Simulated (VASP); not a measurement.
# InSb: GW quasiparticle gap, part 2 of 4

Aim: the quasiparticle gap of InSb, and what it costs to get it. The cell is of the zinc-blende type, one of the forms listed for this formula. The start is a cell from a database of measured crystal structures.

VASP 6.6.1, plane waves and PAW; the level of theory is named at each step.

So far. Step 2 (Ground state): Of the bands kept, 1 crosses the Fermi level on this path. Step 3 (Orbitals for a start with a gap): The run ends at a pressure of 3.11 GPa.

## 4. A start with a gap

This step: HSE06; plane waves and PAW (In_d_GW, Sb_d_GW) (VASP 6.6.1).

The start has no gap on this mesh, and GW would treat it as a metal, so HSE06 supplies the orbitals. EDIFF is tight for accurate orbitals, and a narrow smearing avoids fractional occupations.

File INCAR:

```
SYSTEM = InSb
PREC = Accurate
ENCUT = 300
EDIFF = 1E-08
NELM = 100
ISMEAR = 0
SIGMA = 0.01
LREAL = .FALSE.
ALGO = Normal
LHFCALC = .TRUE.
AEXX = 0.25
GGA = PE
HFSCREEN = 0.2
LASPH = .TRUE.
NBANDS = 20
PRECFOCK = Fast
LORBIT = 11
LWAVE = .TRUE.
LCHARG = .FALSE.
KPAR = 8
```

File POSCAR:

```
InSb
1.0
    0.0000000000      3.2391000000      3.2391000000
    3.2391000000      0.0000000000      3.2391000000
    3.2391000000      3.2391000000      0.0000000000
In Sb
1 1
Direct
    0.0000000000      0.0000000000      0.0000000000
    0.2500000000      0.2500000000      0.2500000000
```

File KPOINTS:

```
Automatic mesh
0
Gamma
4 4 4
0 0 0
```

PAW data sets: In_d_GW and Sb_d_GW (PBE family, release 64).

The run starts from files that an earlier step left in the folder.

Launch:

```bash
$ mpirun -np 8 vasp_std
```

Log:

```text
[banner, memory and clock lines left out]
running    8 mpi-ranks, on    1 nodes
 distrk:  each k-point on    1 cores,    8 groups
 distr:  one band on    1 cores,    1 groups

 POSCAR found type information on POSCAR InSb
 POSCAR found :  2 types and       2 ions
 [... a notice as in an earlier step ...]

 LDA part: xc-table for (Slater+PW92), standard interpolation
 found WAVECAR, reading the header
 POSCAR, INCAR and KPOINTS ok, starting setup
 FFT: planning ... GRIDC
 FFT: planning ... GRID_SOFT
 FFT: planning ... GRID
 reading WAVECAR
 the WAVECAR file was read successfully
 initial charge from wavefunction
 entering main loop
       N       E                     dE             d eps       ncg     rms          rms(c)
DAV:   1    -0.806993888906E+01   -0.80699E+01   -0.50464E-01   572   0.186E+01    0.545E-01
DAV:   2    -0.807833927105E+01   -0.84004E-02   -0.25029E-02   528   0.224E+00    0.486E-01
DAV:   3    -0.807791034942E+01    0.42892E-03   -0.21504E-03   488   0.156E+00    0.315E-01
DAV:   4    -0.807782329339E+01    0.87056E-04   -0.32260E-04   456   0.517E-01    0.187E-01
DAV:   5    -0.807781453484E+01    0.87585E-05   -0.78333E-05   560   0.184E-01    0.111E-01
DAV:   6    -0.807781341894E+01    0.11159E-05   -0.11188E-05   560   0.858E-02    0.676E-02
DAV:   7    -0.807781330112E+01    0.11781E-06   -0.25091E-06   592   0.415E-02    0.412E-02
DAV:   8    -0.807781374318E+01   -0.44205E-06   -0.75873E-07   536   0.192E-02    0.252E-02
DAV:   9    -0.807781386054E+01   -0.11736E-06   -0.29312E-07   584   0.914E-03    0.154E-02
DAV:  10    -0.807781404734E+01   -0.18681E-06   -0.10078E-07   416   0.474E-03    0.943E-03
DAV:  11    -0.807781407891E+01   -0.31572E-07   -0.63140E-08   488   0.386E-03    0.579E-03
DAV:  12    -0.807781422952E+01   -0.15061E-06   -0.23719E-08   384   0.226E-03    0.356E-03
DAV:  13    -0.807781435056E+01   -0.12104E-06   -0.10285E-08   352   0.178E-03    0.218E-03
DAV:  14    -0.807781440692E+01   -0.56362E-07   -0.50915E-09   328   0.131E-03    0.134E-03
DAV:  15    -0.807781444035E+01   -0.33434E-07   -0.32246E-09   280   0.176E-03    0.821E-04
DAV:  16    -0.807781444993E+01   -0.95761E-08   -0.24923E-09   256   0.125E-03
   1 F= -.80778144E+01 E0= -.80778144E+01  d E =-.592533E-30
 writing wavefunctions
```

Run time: 2.9 min. Hardware: 8 MPI ranks of AMD EPYC 7R43, shared host; peak memory 1.8 GiB.

OUTCAR, selected parts (step 4):

```text
The static configuration has the point symmetry T_d .

 Found      8 irreducible k-points:

   k-points           NKPTS =      8   k-points in BZ     NKDIM =     64   number of bands    NBANDS=     20

   NELECT =      28.0000    total number of electrons

  exchange ACFDT corr.  =         0.00000000  see jH, gK, PRB 81, 115126

 E-fermi :   3.1688

 k-point     1 :       0.0000    0.0000    0.0000
  band No.  band energies     occupation
    ...
     10     -13.2232      2.00000
     11      -8.6794      2.00000
     12       3.0904      2.00000
     13       3.0904      2.00000
     14       3.0904      2.00000
     15       3.6329      0.00000
     16       6.7118      0.00000
     17       6.7118      0.00000
     18       6.7118      0.00000
     19       9.6271      0.00000
    ...

 k-point     2 :       0.2500    0.0000    0.0000
  band No.  band energies     occupation
    ...
     10     -13.2234      2.00000
     11      -8.0792      2.00000
     12      -0.7269      2.00000
     13       2.4513      2.00000
     14       2.4513      2.00000
     15       4.6063      0.00000
     16       7.4993      0.00000
     17       7.4993      0.00000
     18       8.6285      0.00000
     19      10.7750      0.00000
    ...

 POSITION                                       TOTAL-FORCE (eV/Angst)
 -----------------------------------------------------------------------------------
      0.00000      0.00000      0.00000        -0.000000     -0.000000     -0.000000
      1.61955      1.61955      1.61955         0.000000      0.000000      0.000000
 -----------------------------------------------------------------------------------
    total drift:                               -0.000012      0.000011      0.000002

  FREE ENERGIE OF THE ION-ELECTRON SYSTEM (eV)
  ---------------------------------------------------
  free  energy   TOTEN  =        -8.0778144499 eV

  energy  without entropy=       -8.0778144499  energy(sigma->0) =       -8.07781445

 total charge
# of ion       s       p       d       f       tot
--------------------------------------------------
    1        0.812   0.679  10.022   0.011  11.523
    2        1.272   1.648   9.998   0.005  12.924
--------------------------------------------------
tot          2.084   2.327  20.020   0.016  24.447

[... 7 parts as in an earlier step ...]

[... 5 further parts left out ...]
```

The gap is read on the k-mesh alone, so it is an upper bound where the band edges lie off the mesh. The k-mesh is coarse for exact exchange; levels may shift by about 0.1 eV on a finer one. The PAW data sets were made with PBE, which is usual practice but a small mismatch for other functionals.

A gap read on the k-mesh alone can miss the band edges.

Numbers from this step:

| Property | Result |
| --- | --- |
| free energy (TOTEN) | -8.078 eV |
| Fermi energy | 3.169 eV |
| gap on the k-mesh | 0.5425 eV |
| least direct gap on the k-mesh | 0.5425 eV |

## 5. Empty bands

ALGO = Exact makes the empty bands from the converged ground state in one step. LOPTICS writes the k-derivatives of the orbitals (WAVEDER), which give the long-wavelength limit of the screening.

File INCAR:

```
SYSTEM = InSb
PREC = Accurate
ENCUT = 300
ISMEAR = 0
SIGMA = 0.01
LREAL = .FALSE.
LHFCALC = .TRUE.
AEXX = 0.25
GGA = PE
HFSCREEN = 0.2
LASPH = .TRUE.
NBANDS = 440
PRECFOCK = Fast
ALGO = Exact
NELM = 1
LWAVE = .TRUE.
LCHARG = .FALSE.
LOPTICS = .TRUE.
NEDOS = 1000
CSHIFT = 0.1
```

POSCAR is that of step 4.

KPOINTS is that of step 4.

The WAVECAR or CHGCAR of an earlier step is read.

Launch:

```bash
$ mpirun -np 8 vasp_std
```

Log:

```text
[banner, memory and clock lines left out]
running    8 mpi-ranks, on    1 nodes
 distrk:  each k-point on    8 cores,    1 groups
 distr:  one band on    1 cores,    8 groups

 POSCAR found type information on POSCAR InSb
 POSCAR found :  2 types and       2 ions
 [... a notice as in an earlier step ...]

 LDA part: xc-table for (Slater+PW92), standard interpolation
 found WAVECAR, reading the header
  number of bands has changed, file:    20 present:   440
  trying to continue reading WAVECAR, but it might fail
 POSCAR, INCAR and KPOINTS ok, starting setup
 FFT: planning ... GRIDC
 FFT: planning ... GRID_SOFT
 FFT: planning ... GRID
 reading WAVECAR
 random initialization beyond band           20
 the WAVECAR file was read successfully
 initial charge from wavefunction
 entering main loop
       N       E                     dE             d eps       ncg     rms          rms(c)
DIA:   1    -0.807781448724E+01   -0.80778E+01    0.00000E+00     0   0.000E+00
   1 F= -.80778145E+01 E0= -.80778145E+01  d E =-.148337E-52
 writing wavefunctions
 optical routines
 imaginary and real dielectric function
 recalculating local potential from charge density
 direction            1
 direction            2
 direction            3
```

The job ended after 6.5 min (8 MPI ranks; peak memory 1.9 GiB).

From OUTCAR (step 5):

```text
   k-points           NKPTS =      8   k-points in BZ     NKDIM =     64   number of bands    NBANDS=    440

   NELECT =      28.0000    total number of electrons

 E-fermi :   3.1969

 k-point     3 :       0.5000    0.0000    0.0000
  band No.  band energies     occupation
    ...
     10     -13.2219      2.00000
     11      -7.1472      2.00000
     12      -3.0152      2.00000
     13       1.9988      2.00000
     14       1.9988      2.00000
     15       4.2540      0.00000
     16       7.6021      0.00000
     17       7.6021      0.00000
     18       9.9431      0.00000
     19      12.3631      0.00000
    ...

 POSITION                                       TOTAL-FORCE (eV/Angst)
 -----------------------------------------------------------------------------------
      0.00000      0.00000      0.00000         0.000000      0.000000      0.000000
      1.61955      1.61955      1.61955        -0.000000     -0.000000     -0.000000
 -----------------------------------------------------------------------------------
    total drift:                               -0.000009      0.000009      0.000002

  FREE ENERGIE OF THE ION-ELECTRON SYSTEM (eV)
  ---------------------------------------------------
  free  energy   TOTEN  =        -8.0778144872 eV

  energy  without entropy=       -8.0778144872  energy(sigma->0) =       -8.07781449

 plasma frequency squared (from intraband transitions) (eV^2)
  --------------------------------------------------------------------------------------
       0.000       0.000      -0.000
       0.000       0.000      -0.000
       0.000       0.000       0.000

[... 13 parts as in an earlier step ...]

[... 3 further parts left out ...]
```

WAVECAR now holds 440 bands for 28 electrons. Its independent-particle dielectric tensor has xx, yy, zz = 93.3, 93.3, 93.3 on this mesh, which isn't tested for convergence in mesh or bands and lacks local fields. A value this large is set by the few k points at the smallest gap, and it enters the screening of any GW step.

(Continued in part 3 of 4.)

[Lines on the potential files, build, host, timing and source positions are cut from VASP's logs without a mark.]

[Logs are printed without paths, hosts, clocks, repeated set-up lines and the standing remarks that a program may print on its own settings, such as how far it seeks lower states.]

[Hosts, paths, dates, database ids (printed as entryN), source tags and the programs' standing remarks are cut or masked in the printed files.]

[Pressures printed for these runs are not shown converged in the cutoff: they can be off by several GPa and have the wrong sign.]

[In band tables of VASP the shares of atoms and orbitals are scaled to a sum of 1 inside the atoms' spheres.]
